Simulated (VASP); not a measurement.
# YCl (R-3m) in VASP: single point with PBEsol

Aim: the single point of YCl with PBEsol.

All numbers are computed with VASP 6.6.1; they aren't measurements. Logs are shortened: lines on timing, memory, paths and dates and some standing lists are left out, and cuts for length are marked.

### Step 1. The cell of the first run

Symmetry: R-3m, No. 166, trigonal system. The conventional cell has a = 3.730 Å, b = 3.730 Å, c = 27.363 Å, α = 90.00°, β = 90.00°, γ = 120.00°. Cl (site symmetry 3m) has 3 Y at 2.73 Å within 3.6 Å. Within 3.6 Å of Y (site symmetry 3m) lie 3 Cl at 2.73 Å and 3 Y at 3.49 Å.

### Step 2. Single point, PBEsol

The input, INCAR:

```
PREC = Accurate
ENCUT = 520
EDIFF = 1E-6
ISMEAR = -1
SIGMA = 0.1
LREAL = F
LASPH = T
NELM = 60
ALGO = Normal
ISIF = 2
LWAVE = F
LCHARG = F
GGA = PS
NBANDS = 26
```

The input, KPOINTS:

```
Automatic mesh
0
Gamma
  10 10 10
```

The input, POSCAR:

```
YCl
1.0
    3.7301660000      0.0000000000      0.0000000000
   -1.8650830000      3.2304210000      0.0000000000
    0.0000000000     -2.1536110000      9.1208780000
Cl Y
2 2
Direct
    0.3883000000      0.7766000000      0.1649000000
    0.6117000000      0.2234000000      0.8351000000
    0.2168300000      0.4336600000      0.6504900000
    0.7831700000      0.5663400000      0.3495100000
```

Potentials or basis: VASP PAW PBE potentials, release 64 (Cl, Y_sv).

Launch:

```sh
cat potpaw_PBE.64/Cl/POTCAR potpaw_PBE.64/Y_sv/POTCAR > POTCAR
mpirun -np 1 vasp_std > vasp.out
```

OUTCAR:

```text
PREC = Accurate
   ENCUT = 520
   EDIFF = 1E-6
   ISMEAR = -1
   LREAL = F
   LASPH = T
   NELM = 60
   ISIF = 2
   GGA = PS

 ion  position               nearest neighbor table
   1  0.388  0.777  0.165-   4 2.73   4 2.73   4 2.73
   2  0.612  0.223  0.835-   3 2.73   3 2.73   3 2.73
   3  0.217  0.434  0.650-   2 2.73   2 2.73   2 2.73   4 3.49   4 3.49   4 3.49
   4  0.783  0.566  0.350-   1 2.73   1 2.73   1 2.73   3 3.49   3 3.49   3 3.49

  LATTYP: Found a trigonal (rhomboedric) cell.
 ALAT       =     9.3716837244
 COS(alpha) =     0.9207878973

  Lattice vectors:

 A1 = (   0.0000000000,  -2.1536110000,   9.1208780000)
 A2 = (   1.8650830000,   1.0768100000,   9.1208780000)
 A3 = (  -1.8650830000,   1.0768100000,   9.1208780000)

Analysis of symmetry for initial positions (statically):
=====================================================================
 Subroutine PRICEL returns:
 Original cell was already a primitive cell.

 Routine SETGRP: Setting up the symmetry group for a
 trigonal (rhombohedral) supercell.

 Subroutine GETGRP returns: Found 12 space group operations
 (whereof 12 operations were pure point group operations)
 out of a pool of 12 trial point group operations.

The static configuration has the point symmetry D_3d.

Analysis of symmetry for dynamics (positions and initial velocities):
=====================================================================
 Subroutine PRICEL returns:
 Original cell was already a primitive cell.

 Routine SETGRP: Setting up the symmetry group for a
 trigonal (rhombohedral) supercell.

 Subroutine GETGRP returns: Found 12 space group operations
 (whereof 12 operations were pure point group operations)
 out of a pool of 12 trial point group operations.

The dynamic configuration has the point symmetry D_3d.

 Subroutine INISYM returns: Found 12 space group operations
 (whereof 12 operations are pure point group operations),
 and found     1 'primitive' translations

----------------------------------------------------------------------------------------

                                     Primitive cell

  volume of cell :     109.9066

  direct lattice vectors                    reciprocal lattice vectors
     3.730166000  0.000000000  0.000000000     0.268084584  0.154778588  0.036546138
    -1.865083000  3.230421000  0.000000000     0.000000000  0.309557175  0.073092277
     0.000000000 -2.153611000  9.120878000     0.000000000  0.000000000  0.109638568

  length of vectors
     3.730166000  3.730168151  9.371683724     0.311707195  0.318069373  0.109638568

  position of ions in fractional coordinates (direct lattice)
     0.388300000  0.776600000  0.164900000
     0.611700000  0.223400000  0.835100000
     0.216830000  0.433660000  0.650490000
     0.783170000  0.566340000  0.349510000

  ion indices of the primitive-cell ions
   primitive index   ion index
                 1           1
                 2           2
                 3           3
                 4           4

----------------------------------------------------------------------------------------

 KPOINTS: Automatic mesh

Automatic generation of k-mesh.
 Grid dimensions read from file:
 generate k-points for:   10   10   10

 Generating k-lattice:

  Cartesian coordinates                     Fractional coordinates (reciprocal lattice)
     0.026808458  0.015477859  0.003654614     0.100000000 -0.000000000  0.000000000
     0.000000000  0.030955718  0.007309228     0.000000000  0.100000000  0.000000000
     0.000000000  0.000000000  0.010963857     0.000000000  0.000000000  0.100000000

  Length of vectors
     0.031170720  0.031806937  0.010963857

  Shift w.r.t. Gamma in fractional coordinates (k-lattice)
     0.000000000  0.000000000  0.000000000

 Subroutine IBZKPT returns following result:
 ===========================================

 Found    116 irreducible k-points:

 Following reciprocal coordinates:
            Coordinates               Weight
  0.000000  0.000000  0.000000      1.000000
  0.100000  0.000000  0.000000      6.000000
  0.200000  0.000000  0.000000      6.000000
  0.300000  0.000000  0.000000      6.000000
  0.400000  0.000000  0.000000      6.000000
  0.500000  0.000000  0.000000      3.000000
[... 16 lines left out ...]
  0.000000  0.300000  0.000000      6.000000
  0.100000  0.300000  0.000000     12.000000
 [... further k-points ...]
   k-points           NKPTS =    116   k-points in BZ     NKDIM =    116   number of bands    NBANDS=     26
   number of dos      NEDOS =    301   number of ions     NIONS =      4
   total plane-waves  NPLWV =  54880
   dimension x,y,z NGX =    28 NGY =   28 NGZ =   70
   dimension x,y,z NGXF=    56 NGYF=   56 NGZF=  140
   ions per type =               2   2
   NGX,Y,Z   is equivalent  to a cutoff of  12.48, 12.48, 12.42 a.u.
   NGXF,Y,Z  is equivalent  to a cutoff of  24.96, 24.96, 24.83 a.u.
 SYSTEM =  unknown system
   PREC   = accura    normal or accurate (medium, high low for compatibility)
   ISTART =      0    job   : 0-new  1-cont  2-samecut
   ICHARG =      2    charge: 1-file 2-atom 10-const
   ISPIN  =      1    spin polarized calculation?
   LNONCOLLINEAR =      F non collinear calculations
   LSORBIT =      F    spin-orbit coupling
   LASPH  =      T    aspherical Exc in radial PAW
   ENCUT  =  520.0 eV  38.22 Ry    6.18 a.u.   6.94  6.94 17.43*2*pi/ulx,y,z
   NELM   =     60;   NELMIN=  2; NELMDL= -5     # of ELM steps
   EDIFF  = 0.1E-05   stopping-criterion for ELM
   LREAL  =      F    real-space projection
   EDIFFG = 0.1E-04   stopping-criterion for IOM
   NSW    =      0    number of steps for IOM
   IBRION =     -1    ionic relax: 0-MD 1-quasi-New 2-CG
   NFREE  =      0    steps in history (QN), initial steepest desc. (CG)
   ISIF   =      2    stress and relaxation
   ISYM   =      2    0-nonsym 1-usesym 2-fastsym
   POTIM  = 0.5000    time-step for ionic-motion
   TEBEG  =    0.0;   TEEND  =   0.0 temperature during run
   PSTRESS=    0.0 pullay stress
   NELECT =      36.0000    total number of electrons
   NUPDOWN=      -1.0000    fix difference up-down
   EMIN   =  10.00;   EMAX   =-10.00  energy-range for DOS
   EFERMI =   0.00;   METHOD = LEGACY
   ISMEAR =    -1;   SIGMA  =   0.10  broadening in eV -4-tet -1-fermi 0-gaus
   EFERMI_NEDOS =   21; number of points for ismear=-14 and -15
   IALGO  =     38    algorithm
   IMIX   =      4    mixing-type and parameters
     AMIX     =   0.40;   BMIX     =  1.00
     AMIX_MAG =   1.60;   BMIX_MAG =  1.00
  volume/ion in A,a.u.               =      27.48       185.42
  Fermi-wavevector in a.u.,A,eV,Ry     =   1.128499  2.132553 17.327143  1.273509
  Thomas-Fermi vector in A             =   2.265189
   LORBIT       =      0    0 simple, 1 ext, 2 COOP (PROOUT), +10 PAW based schemes
   GGA     = PS    functional components
   LHFCALC =     F    Hartree Fock is set to
   AEXX    =    0.0000 exact exchange contribution
   IVDW    =     0    specifies the selected vdW correction
   LEPSILON=     F    determine dielectric tensor
   LRPA    =     F    only Hartree local field effects (RPA)
 non-spin polarized calculation
  energy-cutoff  :      520.00
  volume of cell :      109.91
 maximum number of plane-waves:      2981
   NGX = 13   NGY = 13   NGZ = 35

 number of electron      35.9999998 magnetization

 Free energy of the ion-electron system (eV)
  ---------------------------------------------------
  ext. energy  EPLUGINS =         0.00000000
  ---------------------------------------------------
  free energy    TOTEN  =       -23.63911883 eV

  energy without entropy =      -23.44781942  energy(sigma->0) =      -23.54346913

 E-fermi :   3.3568     XC(G=0):  -9.2203

 val. band max:        3.3568014960   @ k =   0.5000   0.1000   0.2000
 cond. band min:       3.3583756701   @ k =   0.3000   0.2000   0.1000
 fundamental gap:      0.0015741741
 Fermi energy:         3.3568228056

 k-point     1 :       0.0000    0.0000    0.0000
  band No.  band energies     occupation
      1     -39.3495      2.00000
      2     -39.3059      2.00000
      3     -19.5971      2.00000
      4     -19.2869      2.00000
      5     -19.2396      2.00000
      6     -19.2396      2.00000
[... 18 lines left out ...]
     25       6.2782      0.00000
     26       6.6107      0.00000

 k-point     2 :       0.1000    0.0000    0.0000
  band No.  band energies     occupation
      1     -39.3458      2.00000
      2     -39.3041      2.00000
      3     -19.5812      2.00000
      4     -19.3329      2.00000
      5     -19.2492      2.00000
      6     -19.2307      2.00000
[... 18 lines left out ...]
     25       6.4106      0.00000
     26       6.8351      0.00000

 k-point     3 :       0.2000    0.0000    0.0000
  band No.  band energies     occupation
      1     -39.3360      2.00000
      2     -39.2998      2.00000
      3     -19.5408      2.00000
      4     -19.4230      2.00000
      5     -19.3201      2.00000
      6     -19.2736      2.00000
[... 18 lines left out ...]
     25       6.7516      0.00000
     26       6.9291      0.00000

 k-point     4 :       0.3000    0.0000    0.0000
  band No.  band energies     occupation
      1     -39.3232      2.00000
      2     -39.2950      2.00000
      3     -19.5358      2.00000
      4     -19.5030      2.00000
      5     -19.4022      2.00000
      6     -19.3028      2.00000
[... 18 lines left out ...]
     25       7.2349      0.00000
     26       7.4855      0.00000

 k-point     5 :       0.4000    0.0000    0.0000
  band No.  band energies     occupation
      1     -39.3116      2.00000
      2     -39.2924      2.00000
      3     -19.6035      2.00000
      4     -19.5736      2.00000
      5     -19.3675      2.00000
      6     -19.3258      2.00000
[... 18 lines left out ...]
     25       7.7712      0.00000
     26       7.9919      0.00000

 k-point     6 :       0.5000    0.0000    0.0000
  band No.  band energies     occupation
      1     -39.3064      2.00000
      2     -39.2921      2.00000
      3     -19.6286      2.00000
      4     -19.6098      2.00000
      5     -19.3344      2.00000
      6     -19.3286      2.00000
[... 427 lines left out ...]
 k-point    21 :       0.5000    0.2000   -0.0000
  band No.  band energies     occupation
      1     -39.3065      2.00000
      2     -39.2920      2.00000
      3     -19.5688      2.00000
      4     -19.5488      2.00000
      5     -19.4352      2.00000
      6     -19.3408      2.00000
[... 18 lines left out ...]
     25       8.0566      0.00000
     26       8.3281      0.00000

 k-point    22 :      -0.4000    0.2000    0.0000
  band No.  band energies     occupation
      1     -39.3168      2.00000
      2     -39.2933      2.00000
      3     -19.5265      2.00000
      4     -19.5129      2.00000
      5     -19.4450      2.00000
      6     -19.2991      2.00000
[... 18 lines left out ...]
     25       7.8237      0.00000
     26       8.0625      0.00000

 k-point    23 :       0.0000    0.3000    0.0000
  band No.  band energies     occupation
      1     -39.3232      2.00000
      2     -39.2950      2.00000
      3     -19.5364      2.00000
      4     -19.5030      2.00000
      5     -19.4015      2.00000
      6     -19.3028      2.00000
[... 18 lines left out ...]
     25       7.2234      0.00000
     26       7.8997      0.00000

 k-point    24 :       0.1000    0.3000    0.0000
  band No.  band energies     occupation
      1     -39.3154      2.00000
      2     -39.2930      2.00000
      3     -19.5642      2.00000
      4     -19.5344      2.00000
      5     -19.4079      2.00000
      6     -19.3182      2.00000
[... 18 lines left out ...]
     25       7.7765      0.00000
     26       8.1056      0.00000

 [... further k-points ...]

------------------------ aborting loop because EDIFF is reached ----------------------------------------

  FORCE on cell =-STRESS in cart. coord.  units (eV):
  Direction    XX          YY          ZZ          XY          YZ          ZX
  --------------------------------------------------------------------------------------
  -------------------------------------------------------------------------------------
  Total       -0.2918370     -0.2918374      1.0426612      0.0000000      0.0000003      0.0000000
  in kB       -4.2542892     -4.2542957     15.1995194      0.0000000      0.0000050      0.0000000
  external PRESSURE =       2.2303115 kB  Pullay stress =       0.0000000 kB

 VOLUME and BASIS-vectors are now :
 -----------------------------------------------------------------------------
  energy-cutoff  :      520.00
  volume of cell :      109.91
      direct lattice vectors                 reciprocal lattice vectors
     3.730166000  0.000000000  0.000000000     0.268084584  0.154778588  0.036546138
    -1.865083000  3.230421000  0.000000000     0.000000000  0.309557175  0.073092277
     0.000000000 -2.153611000  9.120878000     0.000000000  0.000000000  0.109638568

 POSITION                                       TOTAL-FORCE (eV/Angst)
 -----------------------------------------------------------------------------------
      0.00000      2.15361      1.50403         0.000000     -0.000000     -0.057213
      1.86508     -1.07680      7.61685         0.000000      0.000000      0.057213
      0.00000      0.00000      5.93304        -0.000000      0.000000      0.105163
      1.86508      1.07681      3.18784         0.000000     -0.000000     -0.105163
 -----------------------------------------------------------------------------------
    total drift:                               -0.000000     -0.000000     -0.000000

  FREE ENERGIE OF THE ION-ELECTRON SYSTEM (eV)
  ---------------------------------------------------
  free  energy   TOTEN  =       -23.6391188306 eV

  energy  without entropy=      -23.4478194215  energy(sigma->0) =      -23.54346913
```

It took 11 min on 1 thread of Oxide Virtual Turin-like, shared host; peak memory 0.4 GiB.

What came out:

```
Free energy            : -23.6391 eV
Pressure               : 0.2 GPa
Largest force          : 0.105 eV/Å
Band gap on the k mesh : zero (band 18 reaches 3.39 eV, above the bottom of band 19 at 3.26 eV)
```

Forces in eV/Å, atoms in the order of the input:
```
Cl   0.000  0.000 -0.057
Cl   0.000  0.000  0.057
Y    0.000  0.000  0.105
Y    0.000  0.000 -0.105
```

Stress tensor (GPa, compression positive):
```
-0.43  0.00  0.00
 0.00 -0.43  0.00
 0.00  0.00  1.52
```

Levels at points of the mesh, in eV from the Fermi level:
| k point | band 16 | band 17 | band 18 | band 19 | band 20 | band 21 |
| --- | --- | --- | --- | --- | --- | --- |
| (0.00, 0.00, 0.00) | -4.24 | -2.06 | 0.03 | 1.73 | 1.73 | 1.99 |
| (0.50, 0.00, 0.00) | -4.52 | -0.54 | -0.27 | -0.05 | 1.05 | 2.51 |
| (0.00, 0.50, 0.00) | -4.49 | -0.68 | -0.14 | -0.10 | 1.17 | 2.46 |
| (0.00, 0.00, 0.50) | -4.27 | -1.66 | -0.28 | 1.69 | 1.69 | 1.87 |

Caveat: the PAW data sets were made with another functional, which shifts forces and pressure a little; this functional lacks dispersion, which binds the layers, so the pressure and a relaxed spacing across them are unreliable.
